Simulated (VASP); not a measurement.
# Si (Fd-3m) in VASP: further runs

Si is run at these levels: PBE, LDA; tasks: electric field gradients, density of states, dielectric tensor, elastic constants.

All numbers are computed with VASP 6.6.1; they aren't measurements. Logs are shortened: lines on timing, memory, paths and dates and some standing lists are left out, and cuts for length are marked.

## (1) The cell of the first run

It takes space group Fd-3m (No. 227, cubic). The conventional cell has a = 5.444 Å, b = 5.444 Å, c = 5.444 Å, α = 90.00°, β = 90.00°, γ = 90.00°. Si (site symmetry -43m) has 4 Si at 2.36 Å within 3.1 Å.

## (2) Electric field gradients, PBE

File INCAR:

```
PREC = Accurate
ENCUT = 520
EDIFF = 1E-8
ISMEAR = -1
SIGMA = 0.05
LREAL = False
LASPH = True
NELM = 100
ALGO = Normal
ISIF = 2
LWAVE = False
LCHARG = False
GGA = PE
LEFG = True
NBANDS = 11
```

File KPOINTS:

```
Automatic mesh
0
Gamma
  8 8 8
```

File POSCAR:

```
Si
1.0
    0.0000000000      2.7218511865      2.7218511865
    2.7218511865      0.0000000000      2.7218511865
    2.7218511865      2.7218511865      0.0000000000
Si
2
Direct
    0.5000000000      0.5000000000      0.5000000000
    0.7500000000      0.7500000000      0.7500000000
```

Potentials or basis: VASP PAW PBE potentials, release 64 (Si).

The run is started by

```console
$ cat potpaw_PBE.64/Si/POTCAR > POTCAR
$ mpirun -np 1 vasp_std > vasp.out
```

OUTCAR:

```text
PREC = Accurate
   ENCUT = 520
   EDIFF = 1E-8
   ISMEAR = -1
   LREAL = False
   LASPH = True
   NELM = 100
   ISIF = 2
   GGA = PE

 ion  position               nearest neighbor table
   1  0.500  0.500  0.500-   2 2.36   2 2.36   2 2.36   2 2.36
   2  0.750  0.750  0.750-   1 2.36   1 2.36   1 2.36   1 2.36

  LATTYP: Found a face centered cubic cell.
 ALAT       =     5.4437023730

  Lattice vectors:

 A1 = (   0.0000000000,   2.7218511865,   2.7218511865)
 A2 = (   2.7218511865,   0.0000000000,   2.7218511865)
 A3 = (   2.7218511865,   2.7218511865,   0.0000000000)

Analysis of symmetry for initial positions (statically):
=====================================================================
 Subroutine PRICEL returns:
 Original cell was already a primitive cell.

 Routine SETGRP: Setting up the symmetry group for a
 face centered cubic supercell.

 Subroutine GETGRP returns: Found 48 space group operations
 (whereof 24 operations were pure point group operations)
 out of a pool of 48 trial point group operations.

The static configuration has the point symmetry T_d .
 The point group associated with its full space group is O_h .

Analysis of symmetry for dynamics (positions and initial velocities):
=====================================================================
 Subroutine PRICEL returns:
 Original cell was already a primitive cell.

 Routine SETGRP: Setting up the symmetry group for a
 face centered cubic supercell.

 Subroutine GETGRP returns: Found 48 space group operations
 (whereof 24 operations were pure point group operations)
 out of a pool of 48 trial point group operations.

The dynamic configuration has the point symmetry T_d .
 The point group associated with its full space group is O_h .

 Subroutine INISYM returns: Found 48 space group operations
 (whereof 24 operations are pure point group operations),
 and found     1 'primitive' translations

----------------------------------------------------------------------------------------

                                     Primitive cell

  volume of cell :      40.3295

  direct lattice vectors                    reciprocal lattice vectors
     0.000000000  2.721851186  2.721851186    -0.183698507  0.183698507  0.183698507
     2.721851186  0.000000000  2.721851186     0.183698507 -0.183698507  0.183698507
     2.721851186  2.721851186  0.000000000     0.183698507  0.183698507 -0.183698507

  length of vectors
     3.849278863  3.849278863  3.849278863     0.318175148  0.318175148  0.318175148

  position of ions in fractional coordinates (direct lattice)
     0.500000000  0.500000000  0.500000000
     0.750000000  0.750000000  0.750000000

  ion indices of the primitive-cell ions
   primitive index   ion index
                 1           1
                 2           2

----------------------------------------------------------------------------------------

 KPOINTS: Automatic mesh

Automatic generation of k-mesh.
 Grid dimensions read from file:
 generate k-points for:    8    8    8

 Generating k-lattice:

  Cartesian coordinates                     Fractional coordinates (reciprocal lattice)
    -0.022962313  0.022962313  0.022962313     0.125000000  0.000000000  0.000000000
     0.022962313 -0.022962313  0.022962313     0.000000000  0.125000000  0.000000000
     0.022962313  0.022962313 -0.022962313     0.000000000  0.000000000  0.125000000

  Length of vectors
     0.039771893  0.039771893  0.039771893

  Shift w.r.t. Gamma in fractional coordinates (k-lattice)
     0.000000000  0.000000000  0.000000000

 Subroutine IBZKPT returns following result:
 ===========================================

 Found     29 irreducible k-points:

 Following reciprocal coordinates:
            Coordinates               Weight
  0.000000  0.000000  0.000000      1.000000
  0.125000  0.000000  0.000000      8.000000
  0.250000  0.000000  0.000000      8.000000
  0.375000  0.000000  0.000000      8.000000
  0.500000  0.000000  0.000000      4.000000
  0.125000  0.125000  0.000000      6.000000
[... 16 lines left out ...]
  0.500000  0.250000  0.125000     48.000000
 -0.375000  0.250000  0.125000     24.000000
 [... further k-points ...]
   k-points           NKPTS =     29   k-points in BZ     NKDIM =     29   number of bands    NBANDS=     11
   number of dos      NEDOS =    301   number of ions     NIONS =      2
   total plane-waves  NPLWV =  27000
   dimension x,y,z NGX =    30 NGY =   30 NGZ =   30
   dimension x,y,z NGXF=    60 NGYF=   60 NGZF=   60
   ions per type =               2
   NGX,Y,Z   is equivalent  to a cutoff of  12.96, 12.96, 12.96 a.u.
   NGXF,Y,Z  is equivalent  to a cutoff of  25.91, 25.91, 25.91 a.u.
 SYSTEM =  unknown system
   PREC   = accura    normal or accurate (medium, high low for compatibility)
   ISTART =      0    job   : 0-new  1-cont  2-samecut
   ICHARG =      2    charge: 1-file 2-atom 10-const
   ISPIN  =      1    spin polarized calculation?
   LNONCOLLINEAR =      F non collinear calculations
   LSORBIT =      F    spin-orbit coupling
   LASPH  =      T    aspherical Exc in radial PAW
   ENCUT  =  520.0 eV  38.22 Ry    6.18 a.u.   7.16  7.16  7.16*2*pi/ulx,y,z
   NELM   =    100;   NELMIN=  2; NELMDL= -5     # of ELM steps
   EDIFF  = 0.1E-07   stopping-criterion for ELM
   LREAL  =      F    real-space projection
   EDIFFG = 0.1E-06   stopping-criterion for IOM
   NSW    =      0    number of steps for IOM
   IBRION =     -1    ionic relax: 0-MD 1-quasi-New 2-CG
   NFREE  =      0    steps in history (QN), initial steepest desc. (CG)
   ISIF   =      2    stress and relaxation
   ISYM   =      2    0-nonsym 1-usesym 2-fastsym
   POTIM  = 0.5000    time-step for ionic-motion
   TEBEG  =    0.0;   TEEND  =   0.0 temperature during run
   PSTRESS=    0.0 pullay stress
   NELECT =       8.0000    total number of electrons
   NUPDOWN=      -1.0000    fix difference up-down
   EMIN   =  10.00;   EMAX   =-10.00  energy-range for DOS
   EFERMI =   0.00;   METHOD = LEGACY
   ISMEAR =    -1;   SIGMA  =   0.05  broadening in eV -4-tet -1-fermi 0-gaus
   EFERMI_NEDOS =   21; number of points for ismear=-14 and -15
   IALGO  =     38    algorithm
   IMIX   =      4    mixing-type and parameters
     AMIX     =   0.40;   BMIX     =  1.00
     AMIX_MAG =   1.60;   BMIX_MAG =  1.00
  volume/ion in A,a.u.               =      20.16       136.08
  Fermi-wavevector in a.u.,A,eV,Ry     =   0.954766  1.804247 12.402783  0.911579
  Thomas-Fermi vector in A             =   2.083543
   LORBIT       =      0    0 simple, 1 ext, 2 COOP (PROOUT), +10 PAW based schemes
   GGA     = PE    functional components
   LHFCALC =     F    Hartree Fock is set to
   AEXX    =    0.0000 exact exchange contribution
   IVDW    =     0    specifies the selected vdW correction
   LEPSILON=     F    determine dielectric tensor
   LRPA    =     F    only Hartree local field effects (RPA)
 non-spin polarized calculation
  energy-cutoff  :      520.00
  volume of cell :       40.33
 maximum number of plane-waves:      1106
 NGX is ok and might be reduce to    30
   NGX = 15   NGY = 15   NGZ = 15

 number of electron       8.0000001 magnetization

 Free energy of the ion-electron system (eV)
  ---------------------------------------------------
  ext. energy  EPLUGINS =         0.00000000
  ---------------------------------------------------
  free energy    TOTEN  =       -10.84388944 eV

  energy without entropy =      -10.84386395  energy(sigma->0) =      -10.84387670

 E-fermi :   6.0486     XC(G=0):  -9.3801

 val. band max:        5.7549928870   @ k =   0.0000   0.0000   0.0000
 cond. band min:       6.3828379372   @ k =   0.3750   0.3750   0.0000
 fundamental gap:      0.6278450501
 Fermi energy:         6.0485609559

 k-point     1 :       0.0000    0.0000    0.0000
  band No.  band energies     occupation
      1      -6.1534      2.00000
      2       5.7550      1.99438
      3       5.7550      1.99438
      4       5.7550      1.99438
      5       8.3172      0.00000
      6       8.3172      0.00000
      7       8.3172      0.00000
      8       9.0463      0.00000
      9      13.4706      0.00000
     10      13.4706      0.00000
     11      13.6868      0.00000

 k-point     2 :       0.1250    0.0000    0.0000
  band No.  band energies     occupation
      1      -5.9506      2.00000
      2       4.1604      2.00000
      3       5.4686      1.99998
      4       5.4686      1.99998
      5       8.2392      0.00000
      6       8.7383      0.00000
      7       8.7383      0.00000
      8      10.4080      0.00000
      9      12.9921      0.00000
     10      12.9921      0.00000
     11      14.4696      0.00000

 k-point     3 :       0.2500    0.0000    0.0000
  band No.  band energies     occupation
      1      -5.3588      2.00000
      2       1.8440      2.00000
      3       5.0011      2.00000
      4       5.0011      2.00000
      5       7.7621      0.00000
      6       9.2560      0.00000
      7       9.2560      0.00000
      8      12.6195      0.00000
      9      12.9470      0.00000
     10      12.9470      0.00000
     11      14.7284      0.00000

 k-point     4 :       0.3750    0.0000    0.0000
  band No.  band energies     occupation
      1      -4.4717      2.00000
      2      -0.1634      2.00000
      3       4.6758      2.00000
      4       4.6758      2.00000
      5       7.3981      0.00000
      6       9.2069      0.00000
      7       9.2069      0.00000
      8      13.6239      0.00000
      9      14.3219      0.00000
     10      14.3219      0.00000
     11      15.3854      0.00000
[... 239 lines left out ...]
 k-point    22 :       0.3750    0.2500    0.1250
  band No.  band energies     occupation
      1      -4.8324      2.00000
      2       1.4751      2.00000
      3       3.0646      2.00000
      4       4.3380      2.00000
      5       8.2017      0.00000
      6       9.6342      0.00000
      7       9.9512      0.00000
      8      11.2362      0.00000
      9      13.5189      0.00000
     10      15.9586      0.00000
     11      16.8031      0.00000

 k-point    23 :       0.5000    0.2500    0.1250
  band No.  band energies     occupation
      1      -3.9506      2.00000
      2      -0.0655      2.00000
      3       2.4582      2.00000
      4       3.8416      2.00000
      5       8.6288      0.00000
      6       9.3014      0.00000
      7      10.7606      0.00000
      8      11.6713      0.00000
      9      14.7456      0.00000
     10      15.4527      0.00000
     11      17.7224      0.00000

 k-point    24 :      -0.3750    0.2500    0.1250
  band No.  band energies     occupation
      1      -3.3045      2.00000
      2      -1.0017      2.00000
      3       2.3285      2.00000
      4       3.6143      2.00000
      5       8.8086      0.00000
      6       8.8919      0.00000
      7      11.6448      0.00000
      8      12.8542      0.00000
      9      13.1221      0.00000
     10      16.3119      0.00000
     11      17.4053      0.00000

 [... further k-points ...]
[... 5 lines left out ...]
  --------------------------------------------------------------------------------------
  -------------------------------------------------------------------------------------
  Total        0.3173045      0.3173045      0.3173045      0.0000000      0.0000000     -0.0000000
  in kB       12.6056041     12.6056041     12.6056041      0.0000000      0.0000000     -0.0000000
  external PRESSURE =      12.6056041 kB  Pullay stress =       0.0000000 kB

 VOLUME and BASIS-vectors are now :
 -----------------------------------------------------------------------------
  energy-cutoff  :      520.00
  volume of cell :       40.33
      direct lattice vectors                 reciprocal lattice vectors
     0.000000000  2.721851186  2.721851186    -0.183698507  0.183698507  0.183698507
     2.721851186  0.000000000  2.721851186     0.183698507 -0.183698507  0.183698507
     2.721851186  2.721851186  0.000000000     0.183698507  0.183698507 -0.183698507

 POSITION                                       TOTAL-FORCE (eV/Angst)
 -----------------------------------------------------------------------------------
      2.72185      2.72185      2.72185         0.000000      0.000000      0.000000
      4.08278      4.08278      4.08278        -0.000000     -0.000000     -0.000000
 -----------------------------------------------------------------------------------
    total drift:                                0.000000     -0.000000     -0.000000

  FREE ENERGIE OF THE ION-ELECTRON SYSTEM (eV)
  ---------------------------------------------------
  free  energy   TOTEN  =       -10.8438894441 eV

  energy  without entropy=      -10.8438639529  energy(sigma->0) =      -10.84387670

 Electric field gradients (V/A^2)
---------------------------------------------------------------------
 ion       V_xx      V_yy      V_zz      V_xy      V_xz      V_yz
---------------------------------------------------------------------
   1      -0.000    -0.000     0.000     0.000     0.000     0.000
   2      -0.000    -0.000     0.000     0.000     0.000     0.000
---------------------------------------------------------------------

 Electric field gradients after diagonalization (V/A^2)
 (convention: |V_zz| > |V_xx| > |V_yy|)
----------------------------------------------------------------------
 ion       V_xx      V_yy      V_zz     asymmetry (V_yy - V_xx)/ V_zz
----------------------------------------------------------------------
   1      -0.000    -0.000     0.000       0.000
   2      -0.000    -0.000     0.000       0.000
----------------------------------------------------------------------

           NMR quadrupolar parameters

 Cq : quadrupolar parameter    Cq=e*Q*V_zz/h
 eta: asymmetry parameters     (V_yy - V_xx)/ V_zz
 Q  : nuclear electric quadrupole moment in mb (millibarn)
----------------------------------------------------------------------
 ion       Cq(MHz)       eta       Q (mb)
----------------------------------------------------------------------
   1       0.000       0.000       1.000
   2       0.000       0.000       1.000
----------------------------------------------------------------------
```

Wall time 18 s (1 thread of AMD EPYC 7R13, shared host); peak memory 0.13 GiB.

Results:

- Free energy: -10.8439 eV
- Pressure: 1.3 GPa
- Band gap on the k mesh: 0.63 eV, indirect (least direct gap 2.56 eV)

Caveat: without QUAD_EFG the Cq values of the log hold for a quadrupole moment of 1 mb, not for the nuclei.

(Continued in part 2 of 3.)
